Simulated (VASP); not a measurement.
# Si (P6/mmm) in VASP: a series of runs

Si is run at these levels: PBE; tasks: single point.

All numbers are computed with VASP 6.6.1; they aren't measurements. Logs are shortened: lines on timing, memory, paths and dates and some standing lists are left out, and cuts for length are marked.

### 1 The cell of the first run

The structure is hexagonal, space group P6/mmm (No. 191). The conventional cell has a = 2.473 Å, b = 2.473 Å, c = 2.365 Å, α = 90.00°, β = 90.00°, γ = 120.00°. Within 3.1 Å of Si (site symmetry 6/mmm) lie 8 Si at 2.37 to 2.47 Å.

This isn't the form of Si at room conditions, which is diamond.

### 2 Single point, PBE

File INCAR:

```
SYSTEM = Si
PREC = Accurate
ENCUT = 500
EDIFF = 1E-6
ISMEAR = -1
SIGMA = 0.1
LREAL = .FALSE.
LASPH = .TRUE.
NELM = 120
ALGO = Normal
ISIF = 2
LWAVE = .FALSE.
LCHARG = .TRUE.
GGA = PE
LELF = .TRUE.
LVHAR = .TRUE.
NBANDS = 8
GGA_COMPAT = .FALSE.
```

File KPOINTS:

```
regular mesh
0
G
  12 12 11
  0 0 0
```

File POSCAR:

```
Si
1.0
    2.4734560916      0.0000000000      0.0000000000
   -1.2367280458      2.1420758105      0.0000000000
    0.0000000000      0.0000000000      2.3654302292
Si
1
Direct
    0.0000000000      0.0000000000      0.0000000000
```

Potentials or basis: VASP PAW PBE potentials, release 64 (Si).

Run with:

```bash
$ cat potpaw_PBE.64/Si/POTCAR > POTCAR
$ mpirun -np 1 vasp_std > vasp.out
```

OUTCAR:

```text
SYSTEM = Si
   PREC = Accurate
   ENCUT = 500
   EDIFF = 1E-6
   ISMEAR = -1
   LREAL = .FALSE.
   LASPH = .TRUE.
   NELM = 120
   ISIF = 2
   GGA = PE

 ion  position               nearest neighbor table
   1  0.000  0.000  0.000-

  LATTYP: Found a hexagonal cell.
 ALAT       =     2.4734560916
 C/A-ratio  =     0.9563259430

  Lattice vectors:

 A1 = (   2.4734560916,   0.0000000000,   0.0000000000)
 A2 = (  -1.2367280458,   2.1420758105,   0.0000000000)
 A3 = (   0.0000000000,   0.0000000000,   2.3654302292)

Analysis of symmetry for initial positions (statically):
=====================================================================
 Subroutine PRICEL returns:
 Original cell was already a primitive cell.

 Routine SETGRP: Setting up the symmetry group for a
 hexagonal supercell.

 Subroutine GETGRP returns: Found 24 space group operations
 (whereof 24 operations were pure point group operations)
 out of a pool of 24 trial point group operations.

The static configuration has the point symmetry D_6h.

Analysis of symmetry for dynamics (positions and initial velocities):
=====================================================================
 Subroutine PRICEL returns:
 Original cell was already a primitive cell.

 Routine SETGRP: Setting up the symmetry group for a
 hexagonal supercell.

 Subroutine GETGRP returns: Found 24 space group operations
 (whereof 24 operations were pure point group operations)
 out of a pool of 24 trial point group operations.

The dynamic configuration has the point symmetry D_6h.

 Subroutine INISYM returns: Found 24 space group operations
 (whereof 24 operations are pure point group operations),
 and found     1 'primitive' translations

----------------------------------------------------------------------------------------

                                     Primitive cell

  volume of cell :      12.5328

  direct lattice vectors                    reciprocal lattice vectors
     2.473456092  0.000000000  0.000000000     0.404292602  0.233418443  0.000000000
    -1.236728046  2.142075811  0.000000000     0.000000000  0.466836886  0.000000000
     0.000000000  0.000000000  2.365430229     0.000000000  0.000000000  0.422756075

  length of vectors
     2.473456092  2.473456092  2.365430229     0.466836886  0.466836886  0.422756075

  position of ions in fractional coordinates (direct lattice)
     0.000000000  0.000000000  0.000000000

  ion indices of the primitive-cell ions
   primitive index   ion index
                 1           1

----------------------------------------------------------------------------------------

 KPOINTS: regular mesh

Automatic generation of k-mesh.
 Grid dimensions read from file:
 generate k-points for:   12   12   11

 Generating k-lattice:

  Cartesian coordinates                     Fractional coordinates (reciprocal lattice)
     0.033691050  0.019451537  0.000000000     0.083333333  0.000000000  0.000000000
     0.000000000  0.038903074  0.000000000     0.000000000  0.083333333  0.000000000
     0.000000000  0.000000000  0.038432370     0.000000000  0.000000000  0.090909091

  Length of vectors
     0.038903074  0.038903074  0.038432370

  Shift w.r.t. Gamma in fractional coordinates (k-lattice)
     0.000000000  0.000000000  0.000000000

 Subroutine IBZKPT returns following result:
 ===========================================

 Found    114 irreducible k-points:

 Following reciprocal coordinates:
            Coordinates               Weight
  0.000000  0.000000  0.000000      1.000000
  0.083333  0.000000  0.000000      6.000000
  0.166667  0.000000  0.000000      6.000000
  0.250000  0.000000  0.000000      6.000000
  0.333333  0.000000  0.000000      6.000000
  0.416667  0.000000  0.000000      6.000000
[... 16 lines left out ...]
  0.250000  0.000000  0.090909     12.000000
  0.333333  0.000000  0.090909     12.000000
 [... further k-points ...]
   k-points           NKPTS =    114   k-points in BZ     NKDIM =    114   number of bands    NBANDS=      8
   number of dos      NEDOS =    301   number of ions     NIONS =      1
   total plane-waves  NPLWV =   5832
   dimension x,y,z NGX =    18 NGY =   18 NGZ =   18
   dimension x,y,z NGXF=    36 NGYF=   36 NGZF=   36
   ions per type =               1
   NGX,Y,Z   is equivalent  to a cutoff of  12.10, 12.10, 12.65 a.u.
   NGXF,Y,Z  is equivalent  to a cutoff of  24.20, 24.20, 25.30 a.u.
 SYSTEM =  Si
   PREC   = accura    normal or accurate (medium, high low for compatibility)
   ISTART =      0    job   : 0-new  1-cont  2-samecut
   ICHARG =      2    charge: 1-file 2-atom 10-const
   ISPIN  =      1    spin polarized calculation?
   LNONCOLLINEAR =      F non collinear calculations
   LSORBIT =      F    spin-orbit coupling
   LASPH  =      T    aspherical Exc in radial PAW
   ENCUT  =  500.0 eV  36.75 Ry    6.06 a.u.   4.51  4.51  4.31*2*pi/ulx,y,z
   NELM   =    120;   NELMIN=  2; NELMDL= -5     # of ELM steps
   EDIFF  = 0.1E-05   stopping-criterion for ELM
   LREAL  =      F    real-space projection
   EDIFFG = 0.1E-04   stopping-criterion for IOM
   NSW    =      0    number of steps for IOM
   IBRION =     -1    ionic relax: 0-MD 1-quasi-New 2-CG
   NFREE  =      0    steps in history (QN), initial steepest desc. (CG)
   ISIF   =      2    stress and relaxation
   ISYM   =      2    0-nonsym 1-usesym 2-fastsym
   POTIM  = 0.5000    time-step for ionic-motion
   TEBEG  =    0.0;   TEEND  =   0.0 temperature during run
   PSTRESS=    0.0 pullay stress
   NELECT =       4.0000    total number of electrons
   NUPDOWN=      -1.0000    fix difference up-down
   EMIN   =  10.00;   EMAX   =-10.00  energy-range for DOS
   EFERMI =   0.00;   METHOD = LEGACY
   ISMEAR =    -1;   SIGMA  =   0.10  broadening in eV -4-tet -1-fermi 0-gaus
   EFERMI_NEDOS =   21; number of points for ismear=-14 and -15
   IALGO  =     38    algorithm
   IMIX   =      4    mixing-type and parameters
     AMIX     =   0.40;   BMIX     =  1.00
     AMIX_MAG =   1.60;   BMIX_MAG =  1.00
  volume/ion in A,a.u.               =      12.53        84.58
  Fermi-wavevector in a.u.,A,eV,Ry     =   1.118781  2.114190 17.030018  1.251671
  Thomas-Fermi vector in A             =   2.255415
   LORBIT       =      0    0 simple, 1 ext, 2 COOP (PROOUT), +10 PAW based schemes
   GGA     = PE    functional components
   LHFCALC =     F    Hartree Fock is set to
   AEXX    =    0.0000 exact exchange contribution
   IVDW    =     0    specifies the selected vdW correction
   LEPSILON=     F    determine dielectric tensor
   LRPA    =     F    only Hartree local field effects (RPA)
 non-spin polarized calculation
  energy-cutoff  :      500.00
  volume of cell :       12.53
 maximum number of plane-waves:       332
   NGX =  9   NGY =  9   NGZ =  9

 number of electron       4.0000000 magnetization

 Free energy of the ion-electron system (eV)
  ---------------------------------------------------
  ext. energy  EPLUGINS =         0.00000000
  ---------------------------------------------------
  free energy    TOTEN  =        -4.92940452 eV

  energy without entropy =       -4.92076700  energy(sigma->0) =       -4.92508576

 E-fermi :  11.8758     XC(G=0): -11.7170

 val. band max:       11.7693676294   @ k =   0.3333   0.2500   0.4545
 cond. band min:      11.9342077959   @ k =   0.4167   0.0000   0.4545
 fundamental gap:      0.1648401665
 Fermi energy:        11.8757856101

 k-point     1 :       0.0000    0.0000    0.0000
  band No.  band energies     occupation
      1      -3.7668      2.00000
      2      19.2798      0.00000
      3      20.4833      0.00000
      4      24.4332      0.00000
      5      24.4332      0.00000
      6      24.9809      0.00000
      7      24.9809      0.00000
      8      30.7471      0.00000

 k-point     2 :       0.0833    0.0000    0.0000
  band No.  band energies     occupation
      1      -3.5472      2.00000
      2      18.8293      0.00000
      3      20.6661      0.00000
      4      21.9817      0.00000
      5      22.6516      0.00000
      6      25.6893      0.00000
      7      27.1353      0.00000
      8      32.9364      0.00000

 k-point     3 :       0.1667    0.0000    0.0000
  band No.  band energies     occupation
      1      -2.8900      2.00000
      2      16.5041      0.00000
      3      20.3286      0.00000
      4      20.9958      0.00000
      5      21.2146      0.00000
      6      25.7829      0.00000
      7      29.9019      0.00000
      8      35.8099      0.00000

 k-point     4 :       0.2500    0.0000    0.0000
  band No.  band energies     occupation
      1      -1.8003      2.00000
      2      13.0869      0.00001
      3      19.6733      0.00000
      4      19.7078      0.00000
      5      22.1278      0.00000
      6      26.2826      0.00000
      7      33.0081      0.00000
      8      34.7948      0.00000

 k-point     5 :       0.3333    0.0000    0.0000
  band No.  band energies     occupation
      1      -0.2860      2.00000
      2       9.7375      2.00000
      3      18.7893      0.00000
      4      19.1510      0.00000
      5      23.4021      0.00000
      6      27.4295      0.00000
      7      32.0179      0.00000
      8      36.2188      0.00000
[... 177 lines left out ...]
 k-point    22 :       0.1667    0.0000    0.0909
  band No.  band energies     occupation
      1      -2.6796      2.00000
      2      15.8783      0.00000
      3      18.4263      0.00000
      4      21.1679      0.00000
      5      22.8496      0.00000
      6      27.1566      0.00000
      7      30.0428      0.00000
      8      35.0062      0.00000

 k-point    23 :       0.2500    0.0000    0.0909
  band No.  band energies     occupation
      1      -1.5910      2.00000
      2      13.1859      0.00000
      3      18.0296      0.00000
      4      19.8822      0.00000
      5      22.2123      0.00000
      6      28.2741      0.00000
      7      32.7574      0.00000
      8      33.1129      0.00000

 k-point    24 :       0.3333    0.0000    0.0909
  band No.  band energies     occupation
      1      -0.0786      2.00000
      2       9.9127      2.00000
      3      18.3773      0.00000
      4      18.9652      0.00000
      5      22.2293      0.00000
      6      29.5508      0.00000
      7      30.1345      0.00000
      8      36.0779      0.00000

 [... further k-points ...]
[... 5 lines left out ...]
  --------------------------------------------------------------------------------------
  -------------------------------------------------------------------------------------
  Total        2.3370115      2.3370115      2.3356715      0.0000000      0.0000000      0.0000000
  in kB      298.7598606    298.7598606    298.5885602      0.0000000      0.0000000      0.0000000
  external PRESSURE =     298.7027605 kB  Pullay stress =       0.0000000 kB

 VOLUME and BASIS-vectors are now :
 -----------------------------------------------------------------------------
  energy-cutoff  :      500.00
  volume of cell :       12.53
      direct lattice vectors                 reciprocal lattice vectors
     2.473456092  0.000000000  0.000000000     0.404292602  0.233418443  0.000000000
    -1.236728046  2.142075811  0.000000000     0.000000000  0.466836886  0.000000000
     0.000000000  0.000000000  2.365430229     0.000000000  0.000000000  0.422756075

 POSITION                                       TOTAL-FORCE (eV/Angst)
 -----------------------------------------------------------------------------------
      0.00000      0.00000      0.00000         0.000000      0.000000      0.000000
 -----------------------------------------------------------------------------------
    total drift:                               -0.000000     -0.000000      0.000000

  FREE ENERGIE OF THE ION-ELECTRON SYSTEM (eV)
  ---------------------------------------------------
  free  energy   TOTEN  =        -4.9294045192 eV

  energy  without entropy=       -4.9207669956  energy(sigma->0) =       -4.92508576
```

It took 15 s on 1 thread of Intel Xeon 8259CL, shared host; peak memory 0.11 GiB.

Results:

| Quantity | Value |
| --- | --- |
| Free energy | -4.9294 eV |
| Pressure | 29.9 GPa |
| Band gap on the k mesh | zero (bands 2 and 3 overlap by 12.78 eV) |

Levels at points of the mesh, in eV from the Fermi level:
```
           k point  band 1  band 2  band 3  band 4  band 5  band 6
(0.00, 0.00, 0.00)  -15.64    7.40    8.61   12.56   12.56   13.11
(0.50, 0.00, 0.00)   -7.96   -7.86    6.18    6.77   14.71   15.67
```

Caveat: the cell stands under pressure.

(Part 1 of 2 ends here.)
